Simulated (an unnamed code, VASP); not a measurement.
# Cross-check of Cr (Chromium) between VASP and the unnamed code, part 2 of 2

Wanted: the spread between two codes on one cell, functional and k mesh.  The cell comes out of the VASP series on this material, whose earlier steps may have relaxed, scaled or displaced it; both programs get it as it stands.

VASP 6.6.1 and the unnamed code.

So far: The starting structure; the unnamed code: relaxation of cell and atoms, PBE.

## Step 3: VASP: relaxation of cell and atoms, PBE

Level of this step: PBE, spin-polarised from an antiferromagnetic start; plane waves and PAW (Cr_pv) (VASP).

The same cell, functional, mesh and smearing now go to VASP, with its own data sets and cutoff.

Lines of VASP's logs that name or quote its potential files are left out.

Input file INCAR:

```
SYSTEM = Cr
PREC = Accurate
ENCUT = 450
EDIFF = 1E-06
NELM = 100
ISMEAR = 1
SIGMA = 0.15
LREAL = .FALSE.
ALGO = Normal
GGA = PE
NBANDS = 19
ISPIN = 2
MAGMOM = 3 -3
LMAXMIX = 4
LORBIT = 11
LWAVE = .FALSE.
LCHARG = .FALSE.
KPAR = 4
IBRION = 2
NSW = 50
ISIF = 3
EDIFFG = -0.006
```

Input file POSCAR:

```
Cr
1.0
   -1.4218431687      1.4218431687      1.4220016326
    1.4218431687     -1.4218431687      1.4220016326
    2.8446379207      2.8446379207     -2.8440032652
Cr
2
Direct
    0.0000000000      0.0000000000      0.0000000000
    0.0000000000      0.0000000000      0.5000000000
```

Input file KPOINTS:

```
Automatic mesh
0
Gamma
22 22 22
0 0 0
```

Potentials, in the order of the species: Cr_pv (PBE family, release 64).

On the command line:

```console
mpirun -np 4 vasp_std
```

Numbers of over 12 decimals in the logs are rounded to 6 here.

Output:

```text
[banner, memory and clock lines left out]
running    4 mpi-ranks, on    1 nodes
 distrk:  each k-point on    1 cores,    4 groups
 distr:  one band on    1 cores,    1 groups

 POSCAR found type information on POSCAR Cr
 POSCAR found :  1 types and       2 ions
 LDA part: xc-table for (Slater+PW92), standard interpolation
 POSCAR, INCAR and KPOINTS ok, starting setup
 FFT: planning ... GRIDC
 FFT: planning ... GRID_SOFT
 FFT: planning ... GRID
 WAVECAR not read
 entering main loop
       N       E                     dE             d eps       ncg     rms          rms(c)
DAV:   1     0.223685012271E+03    0.22369E+03   -0.12867E+04121822   0.141E+03
DAV:   2    -0.129144650399E+02   -0.23660E+03   -0.23142E+03122745   0.417E+02
DAV:   3    -0.203296009808E+02   -0.74151E+01   -0.73257E+01130447   0.891E+01
DAV:   4    -0.204421862771E+02   -0.11259E+00   -0.11230E+00163561   0.998E+00
DAV:   5    -0.204441700470E+02   -0.19838E-02   -0.19747E-02134840   0.126E+00    0.234E+01
DAV:   6    -0.186313791891E+02    0.18128E+01   -0.15482E+01124081   0.426E+01    0.784E+00
DAV:   7    -0.189677704544E+02   -0.33639E+00   -0.11059E+00125274   0.759E+00    0.497E+00
DAV:   8    -0.189998182395E+02   -0.32048E-01   -0.87373E-02157787   0.262E+00    0.173E+00
DAV:   9    -0.190143026570E+02   -0.14484E-01   -0.24472E-01152732   0.415E+00    0.477E-01
DAV:  10    -0.190168051714E+02   -0.25025E-02   -0.25301E-02129168   0.105E+00    0.151E-01
DAV:  11    -0.190169061515E+02   -0.10098E-03   -0.90444E-04148729   0.302E-01    0.642E-02
DAV:  12    -0.190168964495E+02    0.97020E-05   -0.27481E-05167439   0.571E-02    0.310E-02
DAV:  13    -0.190168933293E+02    0.31202E-05   -0.67338E-06133489   0.240E-02    0.971E-03
DAV:  14    -0.190168923192E+02    0.10101E-05   -0.68648E-07 79471   0.920E-03    0.332E-03
DAV:  15    -0.190168920348E+02    0.28438E-06   -0.17161E-07 75786   0.498E-03
   1 F= -.19016892E+02 E0= -.19016571E+02  d E =-.190169E+02  mag=     0.0000
 curvature:   0.00 expect dE= 0.000E+00 dE for cont linesearch  0.000E+00
 trial: gam= 0.00000 g(F)=  0.614E-59 g(S)=  0.161E-03 ort = 0.000E+00 (trialstep = 0.100E+01)
 search vector abs. value=  0.161E-03
 bond charge predicted
       N       E                     dE             d eps       ncg     rms          rms(c)
DAV:   1    -0.190213449567E+02   -0.44526E-02   -0.87347E-02121578   0.392E+00    0.569E-01
DAV:   2    -0.190169794385E+02    0.43655E-02   -0.22991E-02122136   0.164E+00    0.103E-01
DAV:   3    -0.190168844101E+02    0.95028E-04   -0.27508E-04130186   0.204E-01    0.560E-02
DAV:   4    -0.190168482301E+02    0.36180E-04   -0.47898E-05130990   0.744E-02    0.193E-02
DAV:   5    -0.190168480865E+02    0.14360E-06   -0.16776E-06108629   0.118E-02
   2 F= -.19016848E+02 E0= -.19016523E+02  d E =0.439483E-04  mag=     0.0000
 trial-energy change:    0.000044  1 .order    0.000014   -0.000161    0.000189
 step:   0.3442(harm=  0.4592)  dis= 0.00000  next Energy=   -19.016918 (dE=-0.264E-04)
 bond charge predicted
       N       E                     dE             d eps       ncg     rms          rms(c)
DAV:   1    -0.190188885936E+02   -0.20404E-02   -0.38007E-02121920   0.259E+00    0.372E-01
DAV:   2    -0.190169823482E+02    0.19062E-02   -0.10065E-02121737   0.108E+00    0.665E-02
DAV:   3    -0.190169400215E+02    0.42327E-04   -0.12169E-04131431   0.136E-01    0.357E-02
DAV:   4    -0.190169250060E+02    0.15016E-04   -0.19314E-05131569   0.474E-02    0.133E-02
DAV:   5    -0.190169256605E+02   -0.65455E-06   -0.63939E-07 86690   0.736E-03
   3 F= -.19016926E+02 E0= -.19016603E+02  d E =-.336257E-04  mag=    -0.0000
 curvature:  -0.22 expect dE=-0.234E-05 dE for cont linesearch -0.192E-05
 trial: gam= 0.00000 g(F)=  0.301E-59 g(S)=  0.107E-04 ort =-0.375E-04 (trialstep = 0.869E+00)
 search vector abs. value=  0.107E-04
 reached required accuracy - stopping structural energy minimisation
```

OUTCAR, selected parts (step 3):

```text
ion  position               nearest neighbor table
   1  0.000  0.000  0.000-   2 2.46   2 2.46   2 2.46   2 2.46   2 2.84   2 2.84   2 2.84   2 2.84

  LATTYP: Found a base centered orthorhombic cell.
 ALAT       =     2.8440032652
 B/A-ratio  =     1.4140559664
 C/A-ratio  =     1.4145291522

 Subroutine GETGRP returns: Found  8 space group operations
 (whereof  8 operations were pure point group operations)

The static configuration has the point symmetry D_2h.

 Found   1596 irreducible k-points:

   k-points           NKPTS =   1596   k-points in BZ     NKDIM =   1596   number of bands    NBANDS=     19

   dimension x,y,z NGX =    18 NGY =   18 NGZ =   36
   dimension x,y,z NGXF=    36 NGYF=   36 NGZF=   72

   ENCUT  =  450.0 eV  33.07 Ry    5.75 a.u.   4.26  4.26  8.52*2*pi/ulx,y,z

   NELECT =      24.0000    total number of electrons

 k-points in reciprocal lattice and weights: Automatic mesh
   0.00000000  0.00000000  0.00000000       0.000
   0.04545455  0.00000000 -0.00000000       0.001
   0.09090909  0.00000000 -0.00000000       0.001
   0.13636364  0.00000000 -0.00000000       0.001
   0.18181818  0.00000000  0.00000000       0.001
   0.22727273 -0.00000000  0.00000000       0.001
   0.27272727  0.00000000 -0.00000000       0.001
   0.31818182 -0.00000000  0.00000000       0.001
   0.36363636 -0.00000000  0.00000000       0.001
[...]
-0.45454545  0.45454545  0.50000000       0.000
   0.50000000  0.50000000  0.50000000       0.000

 average (electrostatic) potential at core
       1 -65.7708       2 -65.7708

 E-fermi :  11.0615

 spin component 1
 k-point     1 :       0.0000    0.0000    0.0000
  band No.  band energies     occupation
    ...
      8       6.5910      1.00000
      9       8.5808      1.00000
     10      10.1376      1.00000
     11      10.1391      1.00000
     12      10.1414      1.00000
     13      12.1733     -0.00000
     14      12.1778     -0.00000
     15      12.1785     -0.00000
     16      12.1890     -0.00000
     17      12.5215     -0.00000
    ...

 k-point     2 :       0.0455    0.0000   -0.0000
  band No.  band energies     occupation
    ...
      8       6.6458      1.00000
      9       8.5982      1.00000
     10      10.1035      1.00000
     11      10.1342      1.00000
     12      10.2016      1.00000
     13      11.7037     -0.00000
     14      12.1374     -0.00000
     15      12.1804     -0.00000
     16      12.1814     -0.00000
     17      12.7370     -0.00000
    ...

 k-point     3 :       0.0909    0.0000   -0.0000
  band No.  band energies     occupation
    ...
      9       8.6445      1.00000
     10      10.0004      1.00000
     11      10.1109      1.00000
     12      10.3853      1.00000
     13      11.0225      0.71173
     14      12.0328     -0.00000
     15      12.1425     -0.00000
     16      12.1886     -0.00000
     17      12.8107     -0.00000
     18      14.5602      0.00000
    ...

 k-point     4 :       0.1364    0.0000   -0.0000
  band No.  band energies     occupation
    ...
      9       8.6991      1.00000
     10       9.8412      1.00000
     11      10.0521      1.00000
     12      10.3517      1.00000
     13      10.6822      1.00102
     14      11.9136     -0.00000
     15      12.0846     -0.00000
     16      12.2043     -0.00000
     17      12.7709     -0.00000
     18      15.0275      0.00000
    ...

 k-point     5 :       0.1818    0.0000    0.0000
  band No.  band energies     occupation
    ...
      8       7.3777      1.00000
      9       8.7200      1.00000
     10       9.6426      1.00000
     11       9.7844      1.00000
     12       9.9509      1.00000
     13      11.0784      0.40505
     14      11.8364     -0.00000
     15      12.0231     -0.00000
     16      12.2299     -0.00000
     17      12.7112     -0.00000
    ...

 k-point     6 :       0.2273   -0.0000    0.0000
  band No.  band energies     occupation
    ...
      8       7.6572      1.00000
      9       8.6613      1.00000
     10       9.4234      1.00000
     11       9.4547      1.00000
     12       9.8439      1.00000
     13      11.5530     -0.00002
     14      11.8318     -0.00000
     15      11.9821     -0.00000
     16      12.2667     -0.00000
     17      12.6736     -0.00000
    ...

  Total        0.0116480      0.0116480      0.0109263      0.0050662      0.0000000      0.0000000
  in kB        0.8121431      0.8121431      0.7618211      0.3532333      0.0000000      0.0000000
  external PRESSURE =       0.7953691 kB  Pullay stress =       0.0000000 kB

  energy-cutoff  :      450.00
  volume of cell :       22.98
      direct lattice vectors                 reciprocal lattice vectors
    -1.421233784  1.421233784  1.421439460    -0.000073629  0.351733375  0.351756099
     1.421233784 -1.421233784  1.421439460     0.351733375 -0.000073629  0.351756099
     2.843657852  2.843657852 -2.842878920     0.175829873  0.175829873  0.000000000

 POSITION                                       TOTAL-FORCE (eV/Angst)
 -----------------------------------------------------------------------------------
      0.00000      0.00000      0.00000        -0.000000      0.000000      0.000000
      1.42183      1.42183     -1.42144         0.000000     -0.000000     -0.000000
 -----------------------------------------------------------------------------------
    total drift:                                0.000000      0.000000     -0.000000

  FREE ENERGIE OF THE ION-ELECTRON SYSTEM (eV)
  ---------------------------------------------------
  free  energy   TOTEN  =       -19.0169256605 eV

  energy  without entropy=      -19.0159576542  energy(sigma->0) =      -19.01660299

 reached required accuracy - stopping structural energy minimisation

 total charge
# of ion       s       p       d       tot
------------------------------------------
    1        0.443   6.410   4.218  11.071
    2        0.443   6.410   4.218  11.071
--------------------------------------------------
tot          0.885  12.820   8.437  22.141

 magnetization (x)
# of ion       s       p       d       tot
------------------------------------------
    1       -0.000  -0.000   0.000  -0.000
    2        0.000   0.000  -0.000   0.000
--------------------------------------------------
tot          0.000   0.000   0.000   0.000

[... 1 further part left out ...]
```

CONTCAR:

```
Cr
   1.00000000000000
    -1.4212337843510932    1.4212337843510932    1.4214394599576190
     1.4212337843510932   -1.4212337843510932    1.4214394599576190
     2.8436578521992608    2.8436578521992608   -2.8428789199152380
  Cr
     2
Direct
     0.0000000000000000    0.0000000000000000    0.0000000000000000
     0.0000000000000000    0.0000000000000000    0.5000000000000000
```

The moments of the start collapse, so the state is non-magnetic; other starts or orders were not tried. LASPH is off, so gradient terms of the non-spherical density inside the spheres are left out; for open d or f shells this can shift gaps and moments. The run keeps the 8 symmetry operations of its start, so it cannot find a distortion of lower symmetry.

## Step 4: Side by side

Known differences besides the PAW data sets themselves: both relaxations stop at a tolerance, which leaves soft axes loose, and VASP keeps its plane-wave basis; the data sets hold 28 valence electrons in the unnamed code (default PAW (the set named soft_2) files) and 24 in VASP; the cutoff is 420 eV in the unnamed code and 450 eV in VASP; VASP leaves aspherical gradient terms in its spheres out (LASPH is not set), the unnamed code keeps them; the unnamed code adds a Pulay correction to the stress that steers its cell, VASP none. Total energies have different zeros and are not compared.

Both answers:

```csv
quantity,unnamed code,VASP,difference
volume (Å³),23.10,22.98,+0.54 %
"edge a after relaxation, in the typed setting (Å)",2.466,2.462,+0.17 %
"edge c after relaxation, in the typed setting (Å)",4.934,4.925,+0.18 %
```

The walks stopped with 0.00 GPa left in the unnamed code and 0.08 GPa in VASP; each walk ends within a tolerance, so the volume difference is uncertain by about these residues over the bulk modulus, most in soft cells.

## Step 5: Results

- difference in volume (relaxation of cell and atoms, PBE): 0.54 %

What this shows: The difference in volume is 0.54 % (relaxation of cell and atoms, PBE), within the 1.2 % picked in this series as the mark of a large difference, as far as the stopping tolerances let one tell. How closely two codes agree says nothing of how well the functional describes the real material.

[Lines on the potential files, build, host, timing and source positions are cut from VASP's logs without a mark.]

[Logs are printed without paths, hosts, clocks, repeated set-up lines and the standing remarks that a program may print on its own settings, such as how far it seeks lower states.]

[Hosts, paths, dates, database ids (printed as entryN), source tags and the programs' standing remarks are cut or masked in the printed files.]
